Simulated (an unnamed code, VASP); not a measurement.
## HfTeO: VASP beside the unnamed code

Wanted: the spread between two codes on one cell, functional and k mesh. The structure shown is the end of the unnamed-code relaxation below.

Main program and level: unnamed code; plane waves, with VASP 6.6.1 beside it; LDA.

### 1. The starting structure

The cell holds 3 atoms: 1 Hf, 1 Te and 1 O. Its edges and angles: a = 3.465 Å, b = 3.465 Å, c = 29.552 Å, α = 90.0°, β = 90.0°, γ = 120.0°. Vacuum lies along c. The height across the vacuum is the one that the program set for its solve, not the one typed.

### 2. The unnamed code: relaxation, LDA

The unnamed code runs on its default PAW (the set named soft_2) files.

This run makes the geometry at which the two programs are then compared.

The input, input.yaml:

```yaml
crystal:
  lattice:
    - [3.4949997659, 2.9e-09, 0.0]
    - [-1.7474998855, 3.0267585821, 0.0]
    - [0.0, 0.0, 19.13981469]
  atoms:
    - { symbol: Hf, position: [0.3333333333, 0.6666666667, 0.48583828] }
    - { symbol: Te, position: [0.0, 0.0, 0.57513553] }
    - { symbol: O, position: [0.6666666667, 0.3333333333, 0.42486447] }
  periodic: [true, true, false]
kpoints:
  mp_grid: { grid: [7, 7, 1] }
scf:
  occupations: { method: fermi_dirac, width: 0.05 }
hamiltonian:
  xc: lda
output:
  forces: true
  stress: true
relax:
  f_tol: 0.02
  max_steps: 50
  cell: {}
```

Run with:

```
> dft run input.yaml --threads 1 --pin off --max-ram 4096MiB --backend cpu --events-out ev --progress --plain --runs-dir out
```

Numbers of over 12 decimals in the logs are rounded to 6 here.

The log of the run:

```text
Warning: crystal.periodic: the lattice vector that does not repeat stood 0.000° off the slab's normal, 19.140 Å along it as the deck builds it. The run solves the slab on a vector along the normal, 29.552 Å long, with every atom where it was (on the deck's vector they left 16.26 Å outside them, and the widest stretch free of ions among them is 1.71 Å). A fractional position that the run reports is one of the run's ce [...]
crystal.periodic: the lattice vector that does not repeat stood 0.000° off the slab's normal, 19.140 Å along it as the deck builds it. The run solves the slab on a vector along the normal, 29.552 Å long, with every atom where it was (on the deck's vector they left 16.26 Å outside them, and the widest stretch free of ions among them is 1.71 Å). A fractional position that the run reports is one of the run's cell, which [...]
Engine: dft, aarch64-unknown-linux-gnu
Pseudopotentials: kind: paw
Pseudopotential: Hf, paw, valence charge 26, recommended cutoff 420 eV (normal), Hf.paw
Pseudopotential: Te, paw, valence charge 16, recommended cutoff 420 eV (normal), Te.paw
Pseudopotential: O, paw, valence charge 6, recommended cutoff 420 eV (normal), O.paw
Functional definition: SPW92
  exchange = slater_x
  correlation = pw_c
Crystal: 3 atoms, lattice volume = 312.620 Å³
Basis set: ecut = 420 eV, 6093 PW (Γ)
Bands: 29, of which v1, the nominal top of the filled ones, is band 24 counted from 1 (23 counted from 0)
Symmetry: 6 space group operations
Space group: P3m1 (ITA 156), of the structure as read, at distance tolerance 6.8e-5 Å
k-points: 8 of 49 (time reversal used)
Non-local potential: Hf, projectors of the file, l = 0: 3, l = 1: 2, l = 2: 2, l = 3: 3
Non-local potential: Te, projectors of the file, l = 0: 2, l = 1: 2, l = 2: 2, l = 3: 2
Non-local potential: O, projectors of the file, l = 0: 2, l = 1: 2, l = 2: 1
PAW form: soft (Blöchl's): semilocal exchange-correlation on the pseudo side does not see the compensation charge
PAW frozen core: Hf, regenerated for the run's functional, and the local potential with it (the file was generated under x = pbe(κ = 0.804, μ = 0.219515), c = pbe(β = 0.066725))
PAW frozen core: Te, regenerated for the run's functional, and the local potential with it (the file was generated under x = pbe(κ = 0.804, μ = 0.219515), c = pbe(β = 0.066725))
PAW frozen core: O, regenerated for the run's functional, and the local potential with it (the file was generated under x = pbe(κ = 0.804, μ = 0.219515), c = pbe(β = 0.066725))
PAW one-centre angular grid: Hf, 590 points (default); XC on 64 Gauss nodes
PAW one-centre angular grid: Te, 590 points (default); XC on 64 Gauss nodes
PAW one-centre angular grid: O, 110 points (default); XC on 64 Gauss nodes
[...]
Crystal: 3 atoms, lattice volume = 305.816 Å³
Basis set: ecut = 420 eV, 5937 PW (Γ)
iter 1 solved again at ethr=3.31e-4 eV; its pass at ethr=3.10e-3 eV (dr2=1.59e-1 eV) is discarded
SCF iter   1: F=—  HF=-22862.261376 eV  |F-HF|=—  |Δ(HF+E_count)|=         —  Δρ=5.03e-3  dr2=1.62e-1  ethr=3.31e-4  ⟨swp⟩=2.4  Hψ=1660  notcnv=0
preconditioner: auto → LDOS  [insulator: Δε(μ)=0.630 eV  Ē_g=12.725 eV  σ=0.050 eV  W_gap=0.91  n_scr=18 (ndim 8)  ℏωp=11.6 eV  f_vac=0.787  D(μ)=1.51/eV (n_scr^D=8)  ε∞_Penn≈1.8  β→1.0]
SCF iter   2: F=—  HF=-22862.209258 eV  |F-HF|=—  |Δ(HF+E_count)|=   5.21e-2  Δρ=3.66e-3  dr2=4.11e-2  ethr=3.31e-4  ⟨swp⟩=5.0  Hψ=663  notcnv=0
SCF iter   3: F=—  HF=-22862.202709 eV  |F-HF|=—  |Δ(HF+E_count)|=   6.55e-3  Δρ=9.50e-4  dr2=5.18e-3  ethr=8.56e-5  ⟨swp⟩=4.2  Hψ=537  notcnv=0  defer=1
SCF iter   4: F=—  HF=-22862.201683 eV  |F-HF|=—  |Δ(HF+E_count)|=   1.03e-3  Δρ=3.34e-4  dr2=5.00e-4  ethr=1.08e-5  ⟨swp⟩=3.4  Hψ=498  notcnv=0  defer=1
SCF iter   5: F=—  HF=-22862.201585 eV  |F-HF|=—  |Δ(HF+E_count)|=   9.75e-5  Δρ=7.92e-5  dr2=4.34e-5  ethr=1.04e-6  ⟨swp⟩=3.2  Hψ=575  notcnv=0
SCF iter   6: F=—  HF=-22862.201559 eV  |F-HF|=—  |Δ(HF+E_count)|=   2.66e-5  Δρ=3.55e-5  dr2=4.23e-6  ethr=9.04e-8  ⟨swp⟩=3.0  Hψ=516  notcnv=0
SCF iter   7: F=-22862.201560 eV  HF=-22862.201559 eV  |F-HF|=7.64e-7  |Δ(HF+E_count)|=   2.81e-7  Δρ=9.78e-6  dr2=1.80e-7  ethr=6.25e-10  ⟨swp⟩=6.1  Hψ=1484  notcnv=0
SCF 3 converged in 7 iterations: F = -22862.201560 eV  dr2 = 1.80e-7
relax step   3: F+E_penalty+E_count = -22862.20155967 eV  Δ(F+E_penalty+E_count) = -1.334e-1 eV  max|allowed force component| = 1.841e-1 eV/Å  Δτ_max = 0.1062 Å  P = +0.631 N/m  Ω = 305.816 Å³  energy of the carried Pulay correction = +2.623e-3 eV  fix = [c, alpha, beta]  reactions: c +0.000 N/m  (7 SCF iters, dr2 threshold 3.00e-7 eV, accepted)
[...]
relax step   4: F+E_penalty+E_count = -22862.20306379 eV  Δ(F+E_penalty+E_count) = -1.504e-3 eV  max|allowed force component| = 1.759e-2 eV/Å  Δτ_max = 0.0074 Å  P = -0.099 N/m  Ω = 307.691 Å³  energy of the carried Pulay correction = +1.894e-3 eV  fix = [c, alpha, beta]  reactions: c -0.000 N/m  (6 SCF iters, dr2 threshold 3.00e-7 eV, accepted)
[...]
relax step   5: F+E_penalty+E_count = -22862.20329718 eV  Δ(F+E_penalty+E_count) = -2.334e-4 eV  max|allowed force component| = 7.614e-3 eV/Å  Δτ_max = 0.0024 Å  P = -0.015 N/m  Ω = 307.260 Å³  energy of the carried Pulay correction = +2.062e-3 eV  fix = [c, alpha, beta]  reactions: c -0.000 N/m  (5 SCF iters, dr2 threshold 1.47e-8 eV, accepted)
[...]
relax step   6: F+E_penalty+E_count = -22862.20134897 eV  Δ(F+E_penalty+E_count) = +1.948e-3 eV  max|allowed force component| = 7.595e-3 eV/Å  Δτ_max = 0.0000 Å  P = -0.039 N/m  Ω = 307.260 Å³  fix = [c, alpha, beta]  reactions: c -0.000 N/m  stress off target by 3.93e-2 N/m on what of the cell is left free  SCF on the basis re-selected at this cell (its energy is not comparable with the rows above)  (7 SCF iters)
basis re-selected at this cell: Δ(F+E_penalty+E_count) = +1.948e-3 eV, ΔP = -0.024 N/m vs the last step (what re-selecting the basis moved, of the pressure what is left beyond the Pulay correction that the steps carried, after the strain that the cell walked since its last selection, with what the two solves' SCF thresholds leave and, on support functions, any second-order correction that the steps lacked; it is no m [...]
SCF converged after 7 iterations
Free energy (F): -22862.201349 eV
Harris-Foulkes:  -22862.201349 eV  (|F-HF|=1.24e-10)
Internal energy: -22862.186504 eV  (E = F + TS)
E sigma→0 (E₀):  -22862.193926 eV
Entropy (-TS):   -0.014845 eV (-4.948 meV/atom)
Fermi energy:    -3.307818 eV
--- Per-component energies (eV) ---
  E_band       = -1166.629440
  E_kinetic    = 780.698004
  E_local      = -129113.966915  (includes V_loc(G=0)·N_el)
  E_nonlocal   = -1486.808487
  E_hartree    = 64060.854044
  E_xc         = -494.350552
  E_vxc        = -465.329572  (∫ρ·V_xc dr)
  E_paw        = -11342.361419  (= ΣΔE_a)
  E_vpaw       = 997.066940  (= ΣTr[D̂ρ^β])
  E_aug_tail   = 0.002295  (compensation charges beyond the density's cutoff)
  E_ewald      = 54730.513701
  E_core_change = 3.232825  (= ΣΔE_core)
  E_smearing   = -0.014845  (= −TS)
  E_closure    = -0.000000  (closes the sum)
  Σ components = -22862.201349   (vs F -22862.201349, Δ=0.00e0)
--- Forces (eV/Å), atoms counted from 1 ---
  atom   1  Hf     0.00000000     0.00000000     0.00615596
  atom   2  Te     0.00000000    -0.00000000    -0.00746264
  atom   3  O      0.00000000     0.00000000     0.00170522
  max |Σ_I F_I| component: 3.99e-4 eV/Å
--- 2D stress c σ (N/m, compression-positive) ---
       -0.039253      -0.000000      -0.000000
        0.000000      -0.039253      -0.000000
       -0.000000      -0.000000      -0.000000
  P = ½ c Tr σ = -0.0393 N/m
--- Relaxed structure (5 steps of the walk, 5 accepted, 1 SCFs on fresh bases) ---
  F+E_penalty+E_count = -22862.20134897 eV   max|allowed force component| = 7.595e-3 eV/Å   (the final SCF, on the basis selected at the relaxed cell)
  cell:  # Å, volume = 307.2605 Å³
    - [3.464912, 2.8970862973196685e-9, 0]
    - [-1.732456, 3.000702, 0]
    - [0, 0, 29.552320]
  atoms:
    - { symbol: Hf, position: [0.333333, 0.666667, 0.306349] }
    - { symbol: Te, position: [0, 0, 0.373798] }
    - { symbol: O, position: [0.666667, 0.333333, 0.282169] }
```

It took 31 s on 1 thread of Arm Neoverse V2, shared host; peak memory 0.44 GiB.

Reading the cycles: dr2 is the Hartree energy of the density residual (eV), the measure of convergence; HF is the Harris–Foulkes estimate of the energy, which meets the free energy F at convergence.

### 3. VASP: single point, LDA

The same cell, functional (in two slightly different forms), mesh and smearing now go to VASP, with its own data sets.

Lines of VASP's logs that name or quote its potential files are left out.

The input, INCAR:

```
SYSTEM = HfTeO
PREC = Accurate
ENCUT = 520
EDIFF = 1E-06
NELM = 120
ISMEAR = -1
SIGMA = 0.05
LREAL = .FALSE.
ALGO = Normal
GGA = PW92
NBANDS = 17
LASPH = .TRUE.
LORBIT = 11
LWAVE = .FALSE.
LCHARG = .FALSE.
ISIF = 2
LDIPOL = .TRUE.
IDIPOL = 3
DIPOL = 0.5 0.5 0.321
LVHAR = .TRUE.
GGA_COMPAT = .FALSE.
NELMDL = -8
```

The input, POSCAR:

```
HfTeO
1.0
    3.4649121314      0.0000000029      0.0000000000
   -1.7324560682      3.0007019262      0.0000000000
    0.0000000000      0.0000000000     29.5523204833
Hf Te O
1 1 1
Direct
    0.3333333333      0.6666666667      0.3063489687
    1.0000000000      0.0000000000      0.3737983044
    0.6666666666      0.3333333334      0.2821686762
```

The input, KPOINTS:

```
Automatic mesh
0
Gamma
7 7 1
0 0 0
```

PAW data sets: Hf_pv, Te and O (LDA family, release 64).

Run with:

```
> mpirun -np 1 vasp_std
```

The log of the run:

```text
[banner, memory and clock lines left out]
running    1 mpi-ranks, on    1 nodes
 distrk:  each k-point on    1 cores,    1 groups
 distr:  one band on    1 cores,    1 groups

 POSCAR found type information on POSCAR HfTeO
 POSCAR found :  3 types and       3 ions
|                                                                             |
|               ----> ADVICE to this user running VASP <----                  |
|                                                                             |
|     You enforced a specific xc type in the INCAR file but a different       |
|     [... a line on the potential file left out ...]
|     I HOPE YOU KNOW WHAT YOU ARE DOING!                                     |
|                                                                             |

 LDA part: xc-table for (Slater(with rela. corr.)+PW92), standard interpolation
 POSCAR, INCAR and KPOINTS ok, starting setup
 FFT: planning ... GRIDC
 FFT: planning ... GRID_SOFT
 FFT: planning ... GRID
 WAVECAR not read
 entering main loop
       N       E                     dE             d eps       ncg     rms          rms(c)
DAV:   1     0.121562673396E+03    0.12156E+03   -0.94602E+03   336   0.926E+02
DAV:   2    -0.110907721907E+02   -0.13265E+03   -0.12927E+03   370   0.178E+02
DAV:   3    -0.285369469280E+02   -0.17446E+02   -0.17325E+02   404   0.683E+01
DAV:   4    -0.289319675398E+02   -0.39502E+00   -0.39351E+00   375   0.114E+01
DAV:   5    -0.289429207008E+02   -0.10953E-01   -0.10943E-01   432   0.161E+00
DAV:   6    -0.289431729990E+02   -0.25230E-03   -0.25229E-03   399   0.179E-01
DAV:   7    -0.289431754596E+02   -0.24605E-05   -0.24609E-05   439   0.180E-02
DAV:   8    -0.289431755029E+02   -0.43296E-07   -0.43147E-07   352   0.209E-03    0.505E+01
DAV:   9    -0.260665770920E+02    0.28766E+01   -0.14748E+01   295   0.242E+01    0.375E+01
DAV:  10    -0.262029522072E+02   -0.13638E+00   -0.54579E+00   338   0.162E+01    0.540E+00
DAV:  11    -0.257462394656E+02    0.45671E+00   -0.18571E+00   367   0.869E+00    0.119E+00
DAV:  12    -0.257506158139E+02   -0.43763E-02   -0.12065E-01   349   0.202E+00    0.163E+00
DAV:  13    -0.257490744070E+02    0.15414E-02   -0.68600E-03   384   0.477E-01    0.736E-01
DAV:  14    -0.257485423314E+02    0.53208E-03   -0.56962E-03   383   0.444E-01    0.742E-01
[...]
DAV:  21    -0.257502929604E+02   -0.14595E-03   -0.10191E-05   339   0.992E-03    0.703E-03
DAV:  22    -0.257503379755E+02   -0.45015E-04   -0.15131E-06   316   0.348E-03    0.262E-03
DAV:  23    -0.257503822779E+02   -0.44302E-04   -0.34297E-06   297   0.491E-03    0.451E-03
DAV:  24    -0.257503934408E+02   -0.11163E-04   -0.32011E-07   269   0.228E-03    0.128E-03
DAV:  25    -0.257504049771E+02   -0.11536E-04   -0.57261E-07   273   0.185E-03    0.254E-03
DAV:  26    -0.257504086214E+02   -0.36444E-05   -0.10456E-07   282   0.107E-03    0.799E-04
DAV:  27    -0.257504105054E+02   -0.18839E-05   -0.33335E-08   291   0.611E-04    0.320E-04
DAV:  28    -0.257504108430E+02   -0.33759E-06   -0.27953E-09   256   0.222E-04
   1 F= -.25750411E+02 E0= -.25742987E+02  d E =-.148477E-01
```

Parts of OUTCAR (step 3):

```text
ion  position               nearest neighbor table
   1  0.333  0.667  0.306-   3 2.12   3 2.12   3 2.12   2 2.82   2 2.82   2 2.82
   2  0.000  0.000  0.374-   1 2.82   1 2.82   1 2.82
   3  0.667  0.333  0.282-   1 2.12   1 2.12   1 2.12

  LATTYP: Found a hexagonal cell.
 ALAT       =     3.4649121314
 C/A-ratio  =     8.5290245070

 Subroutine GETGRP returns: Found  6 space group operations
 (whereof  6 operations were pure point group operations)

The static configuration has the point symmetry C_3v.

 Found      8 irreducible k-points:

   k-points           NKPTS =      8   k-points in BZ     NKDIM =      8   number of bands    NBANDS=     17

   dimension x,y,z NGX =    28 NGY =   28 NGZ =  224
   dimension x,y,z NGXF=    56 NGYF=   56 NGZF=  448

   ENCUT  =  520.0 eV  38.22 Ry    6.18 a.u.   6.44  6.44 54.95*2*pi/ulx,y,z

   NELECT =      22.0000    total number of electrons

 k-points in reciprocal lattice and weights: Automatic mesh
   0.00000000  0.00000000  0.00000000       0.020
   0.14285714  0.00000000  0.00000000       0.122
   0.28571429 -0.00000000  0.00000000       0.122
   0.42857143 -0.00000000  0.00000000       0.122
   0.14285714  0.14285714  0.00000000       0.122
   0.28571429  0.14285714  0.00000000       0.245
   0.42857143  0.14285714  0.00000000       0.122
   0.28571429  0.28571429  0.00000000       0.122

 dipolmoment           0.000000      0.000000      0.069481 electrons x Angstroem

 average (electrostatic) potential at core
       1 -45.6691       2 -96.8237       3 -79.9419

 E-fermi :  -1.3117

 k-point     1 :       0.0000    0.0000    0.0000
  band No.  band energies     occupation
    ...
      5     -14.5721      2.00000
      6      -8.5068      2.00000
      7      -8.5068      2.00000
      8      -8.1073      2.00000
      9      -5.5411      2.00000
     10      -0.8860      0.00040
     11      -0.8860      0.00040
     12      -0.8121      0.00009
     13      -0.4630      0.00000
     14      -0.4630      0.00000
    ...

 k-point     2 :       0.1429    0.0000    0.0000
  band No.  band energies     occupation
    ...
      7      -8.3404      2.00000
      8      -7.8724      2.00000
      9      -5.1577      2.00000
     10      -2.8603      2.00000
     11      -1.8043      1.99989
     12      -0.8990      0.00052
     13       0.0120      0.00000
     14       0.3818      0.00000
     15       0.5484      0.00000
     16       1.8058      0.00000
    ...

 k-point     3 :       0.2857   -0.0000    0.0000
  band No.  band energies     occupation
    ...
      7      -7.9742      2.00000
      8      -7.5207      2.00000
      9      -5.3961      2.00000
     10      -4.4717      2.00000
     11      -2.5781      2.00000
     12      -1.1677      0.10623
     13       0.0345      0.00000
     14       0.9032      0.00000
     15       1.4321      0.00000
     16       2.2718      0.00000
    ...

  Total       -0.2744040     -0.2744040     -0.0904396     -0.0000000      0.0000000     -0.0000000
  in kB       -1.4308506     -1.4308506     -0.4715880     -0.0000000      0.0000000     -0.0000000
  external PRESSURE =      -1.1110964 kB  Pullay stress =       0.0000000 kB

  energy-cutoff  :      520.00
  volume of cell :      307.26
      direct lattice vectors                 reciprocal lattice vectors
     3.464912131  0.000000003  0.000000000     0.288607607  0.166627680  0.000000000
    -1.732456068  3.000701926  0.000000000    -0.000000000  0.333255360  0.000000000
     0.000000000  0.000000000 29.552320483     0.000000000  0.000000000  0.033838290

 POSITION                                       TOTAL-FORCE (eV/Angst)
 -----------------------------------------------------------------------------------
     -0.00000      2.00047      9.05332        -0.000000      0.000000     -0.100043
      0.00000      0.00000     11.04661        -0.000000      0.000000      0.001690
      1.73246      1.00023      8.33874         0.000000     -0.000000      0.098352
 -----------------------------------------------------------------------------------
    total drift:                                0.000000     -0.000000      0.000980

  FREE ENERGIE OF THE ION-ELECTRON SYSTEM (eV)
  ---------------------------------------------------
  free  energy   TOTEN  =       -25.7504108430 eV

  energy  without entropy=      -25.7355631237  energy(sigma->0) =      -25.74298698

 vacuum level on the upper side and lower side of the slab         2.623         1.414

 total charge
# of ion       s       p       d       tot
------------------------------------------
    1        0.308   6.504   1.626   8.438
    2        1.393   2.072   0.053   3.518
    3        1.552   3.451   0.000   5.003
--------------------------------------------------
tot          3.252  12.027   1.679  16.958

[... 3 further parts left out ...]
```

### 4. Differences

Known differences besides the potentials themselves: the unnamed code cuts the interaction across the vacuum, VASP repeats the sheet with a dipole correction (LDIPOL); the data sets hold 48 valence electrons in the unnamed code (on its default PAW (the set named soft_2) files) and 22 in VASP; the cutoff is 420 eV in the unnamed code and 520 eV in VASP; VASP's log shows a relativistic correction to its local exchange, the unnamed code's none. Total energies have different zeros and are not compared.

Forces (eV/Å; atoms numbered as in POSCAR):

```tsv
atom	unnamed code x, y, z	VASP x, y, z
Hf1	0.000, 0.000, 0.006	0.000, 0.000, -0.100
Te2	0.000, 0.000, -0.007	0.000, 0.000, 0.002
O3	0.000, 0.000, 0.002	0.000, 0.000, 0.098
```

The forces differ by 48 meV/Å r.m.s., where the r.m.s. force is 0.003 eV/Å in the unnamed code and 0.047 eV/Å in VASP: the atoms lie near their places of rest in the unnamed code, so a percentage would say little (all taken over all components). Where the cell holds vacuum, a pressure given here is an average over it and none of the material.

### 5. Further runs

Further runs change the set-up of one program: the unnamed code's method, potentials or start, or VASP's data sets, cutoff or form of LDA. The table gives that difference for each run.

```tsv
run	r.m.s. force difference (meV/Å)
as above	48
VASP with the data sets Hf_sv, Te_sv_GW and O	18
```

### 6. Summary of results

```yaml
r_m_s_force_difference_single_point_lda: 48 meV/Å
```

**Reading.** The r.m.s. force difference is 48 meV/Å (single point, LDA), beyond the 12 meV/Å picked in this series as the mark of a large difference. The data sets hold unlike numbers of valence electrons (48 in the unnamed code and 22 in VASP), so part of the differences may come from the potentials. Single point, LDA, VASP with the data sets Hf_sv, Te_sv_GW and O: r.m.s. force difference goes from 48 to 18 meV/Å. How closely two codes agree says nothing of how well the functional describes the real material.

[Lines on the potential files, build, host, timing and source positions are cut from VASP's logs without a mark.]

[Logs are printed without paths, hosts, clocks, repeated set-up lines and the standing remarks that a program may print on its own settings, such as how far it seeks lower states.]

[Hosts, paths, dates, database ids (printed as entryN), source tags and the programs' standing remarks are cut or masked in the printed files.]

[VASP runs that did not converge can be left out without a line of their own.]
